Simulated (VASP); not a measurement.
# RbCaH3 (Pm-3m) in VASP: notebook, part 2 of 2

VASP 6.6.1. The steps go on from the part before.

### Step 4. Single point, r2SCAN

Input file POSCAR:

```
RbCaH3
1.0
    4.5173521600      0.0000000000      0.0000000000
    0.0000000000      4.5173521600      0.0000000000
    0.0000000000      0.0000000000      4.5173521600
Rb Ca H
1 1 3
Direct
    0.0000000000      0.0000000000      0.0000000000
    0.5000000000      0.5000000000      0.5000000000
    0.0000000000      0.5000000000      0.5000000000
    0.5000000000      0.0000000000      0.5000000000
    0.5000000000      0.5000000000      0.0000000000
```

Input file INCAR.step1:

```
SYSTEM = RbCaH3
ALGO = Normal ; EDIFF = 1E-4
ENCUT = 520 ; GGA = PE
ISMEAR = -1 ; LASPH = .TRUE.
LCHARG = .FALSE. ; LREAL = .FALSE.
LWAVE = .TRUE. ; NBANDS = 19
NELM = 100 ; PREC = Accurate
SIGMA = 0.02
```

Input file INCAR.step2:

```
SYSTEM = RbCaH3
ALGO = Normal ; EDIFF = 1E-6
ENCUT = 520 ; ISIF = 2
ISMEAR = -1 ; ISTART = 1
LASPH = .TRUE. ; LCHARG = .FALSE.
LMIXTAU = .TRUE. ; LREAL = .FALSE.
LWAVE = .FALSE. ; METAGGA = R2SCAN
NBANDS = 19 ; NELM = 100
PREC = Accurate ; SIGMA = 0.02
```

Input file KPOINTS:

```
k-points
0
G
  6 6 6
  0 0 0
```

Potentials or basis: VASP PAW PBE potentials, release 64 (Rb_sv, Ca_sv, H).

Launch:

```console
> cat potpaw_PBE.64/Rb_sv/POTCAR potpaw_PBE.64/Ca_sv/POTCAR potpaw_PBE.64/H/POTCAR > POTCAR
> cp INCAR.step1 INCAR
> mpirun -np 1 vasp_std > vasp.out
> cp INCAR.step2 INCAR
> mpirun -np 1 vasp_std > vasp.out
```

OUTCAR:

```text
SYSTEM = RbCaH3
   EDIFF = 1E-6
   ENCUT = 520
   ISIF = 2
   ISMEAR = -1
   ISTART = 1
   LASPH = .TRUE.
   LREAL = .FALSE.
   METAGGA = R2SCAN
   NELM = 100
   PREC = Accurate

 ion  position               nearest neighbor table
   1  0.000  0.000  0.000-   3 3.19   4 3.19   5 3.19   3 3.19   4 3.19   3 3.19   5 3.19   3 3.19
                             4 3.19   5 3.19   4 3.19   5 3.19   2 3.91   2 3.91   2 3.91   2 3.91
   2  0.500  0.500  0.500-   1 3.91   1 3.91   1 3.91   1 3.91   1 3.91   1 3.91   1 3.91   1 3.91

[... 640 lines left out ...]
  -------------------------------------------------------------------------------------
  Total        0.0177144      0.0177144      0.0177144     -0.0000000      0.0000000     -0.0000000
  in kB        0.3078825      0.3078825      0.3078825     -0.0000000      0.0000000     -0.0000000
  external PRESSURE =       0.3078825 kB  Pullay stress =       0.0000000 kB

 VOLUME and BASIS-vectors are now :
 -----------------------------------------------------------------------------
  energy-cutoff  :      520.00
  volume of cell :       92.18
      direct lattice vectors                 reciprocal lattice vectors
     4.517352160  0.000000000  0.000000000     0.221368617  0.000000000  0.000000000
     0.000000000  4.517352160  0.000000000     0.000000000  0.221368617  0.000000000
     0.000000000  0.000000000  4.517352160     0.000000000  0.000000000  0.221368617

 POSITION                                       TOTAL-FORCE (eV/Angst)
 -----------------------------------------------------------------------------------
      0.00000      0.00000      0.00000         0.000000      0.000000      0.000000
      2.25868      2.25868      2.25868         0.000000      0.000000      0.000000
      0.00000      2.25868      2.25868         0.000000      0.000000      0.000000
      2.25868      0.00000      2.25868         0.000000      0.000000      0.000000
      2.25868      2.25868      0.00000         0.000000      0.000000      0.000000
 -----------------------------------------------------------------------------------
    total drift:                                0.000000      0.000000      0.000000

  FREE ENERGIE OF THE ION-ELECTRON SYSTEM (eV)
  ---------------------------------------------------
  free  energy   TOTEN  =       -33.7892614658 eV

  energy  without entropy=      -33.7892614658  energy(sigma->0) =      -33.78926147
```

OUTCAR.step1:

```text
SYSTEM = RbCaH3
   EDIFF = 1E-4
   ENCUT = 520
   GGA = PE
   ISMEAR = -1
   LASPH = .TRUE.
[... 667 lines left out ...]
      0.00000      2.25868      2.25868         0.000000      0.000000      0.000000
      2.25868      0.00000      2.25868         0.000000      0.000000      0.000000
      2.25868      2.25868      0.00000         0.000000      0.000000      0.000000
 -----------------------------------------------------------------------------------
    total drift:                                0.000000      0.000000      0.000000

  FREE ENERGIE OF THE ION-ELECTRON SYSTEM (eV)
  ---------------------------------------------------
  free  energy   TOTEN  =       -14.9296190234 eV

  energy  without entropy=      -14.9296190234  energy(sigma->0) =      -14.92961902
```

Run time: 87 s. Hardware: 1 thread of Intel Xeon Platinum 8259CL at 2.50GHz (Skylake/Cascade Lake), shared host; peak memory 0.23 GiB.

What came out:

- Free energy: -33.7893 eV
- Pressure: 0.0 GPa
- Band gap on the k mesh: 3.77 eV

Caveat: the PAW data sets were made with another functional, which shifts forces and pressure a little. A k mesh can miss the band edges.

### Step 5. Single point, r2SCAN

This run uses another cell than the first one, of 18.81 Å³/atom.

Edit POSCAR of step 4 so:

```diff
@@ -2,5 +2,5 @@
 1.0
-    4.5173521600      0.0000000000      0.0000000000
-    0.0000000000      4.5173521600      0.0000000000
-    0.0000000000      0.0000000000      4.5173521600
+    4.5472692700      0.0000000000      0.0000000000
+    0.0000000000      4.5472692700      0.0000000000
+    0.0000000000      0.0000000000      4.5472692700
 Rb Ca H
```

Input file INCAR.step1:

```
PREC = Accurate
ENCUT = 520
ISMEAR = -1
SIGMA = 0.02
LREAL = F
LASPH = T
NELM = 60
NBANDS = 19
GGA = PE
ALGO = Normal
EDIFF = 1E-4
LWAVE = T
LCHARG = F
```

Input file INCAR.step2:

```
PREC = Accurate
ENCUT = 520
EDIFF = 1E-7
ISMEAR = -1
SIGMA = 0.02
LREAL = F
LASPH = T
NELM = 60
ALGO = Normal
ISIF = 2
LWAVE = F
LCHARG = F
METAGGA = R2SCAN
LMIXTAU = T
NBANDS = 19
ISTART = 1
```

Input file KPOINTS:

```
Automatic mesh
0
Gamma
  6 6 6
```

Launch:

```console
> cat potpaw_PBE.64/Rb_sv/POTCAR potpaw_PBE.64/Ca_sv/POTCAR potpaw_PBE.64/H/POTCAR > POTCAR
> cp INCAR.step1 INCAR
> mpirun -np 1 vasp_std > vasp.out
> cp INCAR.step2 INCAR
> mpirun -np 1 vasp_std > vasp.out
```

Wall time 1.7 min (1 thread of Intel Xeon Platinum 8259CL at 2.50GHz (Skylake/Cascade Lake), shared host); peak memory 0.23 GiB.

It converged, with:

- Free energy: -33.7875 eV
- Pressure: -0.5 GPa
- Band gap on the k mesh: 3.78 eV

Levels at points of the mesh, in eV from the valence-band top:
```
           k point  band 9  band 10  band 11  band 12  band 13  band 14
(0.00, 0.00, 0.00)   -2.65    -0.33    -0.33     6.87     6.87     6.87
(0.50, 0.00, 0.00)   -1.45    -0.62    -0.11     6.33     6.33     6.50
(0.50, 0.50, 0.00)   -1.08     0.00     0.00     3.78     5.71     5.71
(0.50, 0.50, 0.50)   -0.18    -0.18    -0.18     5.03     5.03     5.03
```

Caveat: the PAW data sets were made with another functional, which shifts forces and pressure a little. A k mesh can miss the band edges.

### Step 6. Single point, r2SCAN

This run uses another cell than the first one, of 19.17 Å³/atom.

Edit POSCAR of step 5 so:

```diff
@@ -2,5 +2,5 @@
 1.0
-    4.5472692700      0.0000000000      0.0000000000
-    0.0000000000      4.5472692700      0.0000000000
-    0.0000000000      0.0000000000      4.5472692700
+    4.5767978200      0.0000000000      0.0000000000
+    0.0000000000      4.5767978200      0.0000000000
+    0.0000000000      0.0000000000      4.5767978200
 Rb Ca H
```

Input file INCAR.step1:

```
ALGO = Normal
EDIFF = 1E-4
ENCUT = 520
GGA = PE
ISMEAR = -1
LASPH = True
LCHARG = False
LREAL = False
LWAVE = True
NBANDS = 19
NELM = 100
PREC = Accurate
SIGMA = 0.02
```

Input file INCAR.step2:

```
ALGO = Normal
EDIFF = 1E-6
ENCUT = 520
ISIF = 2
ISMEAR = -1
ISTART = 1
LASPH = True
LCHARG = False
LMIXTAU = True
LREAL = False
LWAVE = False
METAGGA = R2SCAN
NBANDS = 19
NELM = 100
PREC = Accurate
SIGMA = 0.02
```

Input file KPOINTS:

```
k-points
0
Gamma
  6 6 6
```

Potentials or basis: VASP PAW PBE potentials, release 64 (Rb_sv, Ca_sv, H).

Launch:

```console
> cat potpaw_PBE.64/Rb_sv/POTCAR potpaw_PBE.64/Ca_sv/POTCAR potpaw_PBE.64/H/POTCAR > POTCAR
> cp INCAR.step1 INCAR
> mpirun -np 1 vasp_std > vasp.out
> cp INCAR.step2 INCAR
> mpirun -np 1 vasp_std > vasp.out
```

Run time: 87 s. Hardware: 1 thread of Intel Xeon Platinum 8259CL at 2.50GHz (Skylake/Cascade Lake), shared host; peak memory 0.23 GiB.

The run converged. Its results:

```yaml
Free_energy: -33.7803 eV
Pressure: -0.9 GPa
Band_gap_on_the_k_mesh: 3.79 eV
```

Levels at points of the mesh, in eV from the valence-band top:
```
           k point  band 9  band 10  band 11  band 12  band 13  band 14
(0.00, 0.00, 0.00)   -2.60    -0.29    -0.29     6.84     6.84     6.84
(0.50, 0.00, 0.00)   -1.43    -0.60    -0.08     6.29     6.29     6.51
(0.50, 0.50, 0.00)   -1.04     0.00     0.00     3.79     5.71     5.71
(0.50, 0.50, 0.50)   -0.16    -0.16    -0.16     5.01     5.01     5.01
```

Caveat: the PAW data sets were made with another functional, which shifts forces and pressure a little.

### Step 7. Overview

```tsv
cell	gap on the mesh (eV)	pressure (GPa)
a = 4.517 Å, 5 atoms	3.77	0.0
a = 4.547 Å, 5 atoms	3.78	-0.5
a = 4.577 Å, 5 atoms	3.79	-0.9
```

Alike in all rows: task single point; level r2SCAN; potentials or basis VASP PAW PBE potentials, release 64 (Rb_sv, Ca_sv, H); no spin polarisation; k mesh 6 × 6 × 6; cutoff (eV) 520; smearing fermi-dirac 0.02 eV.

Caveats: the PAW data sets were made with another functional, which shifts forces and pressure a little.

Total energies depend on the potentials used, so only differences within one code and one set of settings carry meaning.
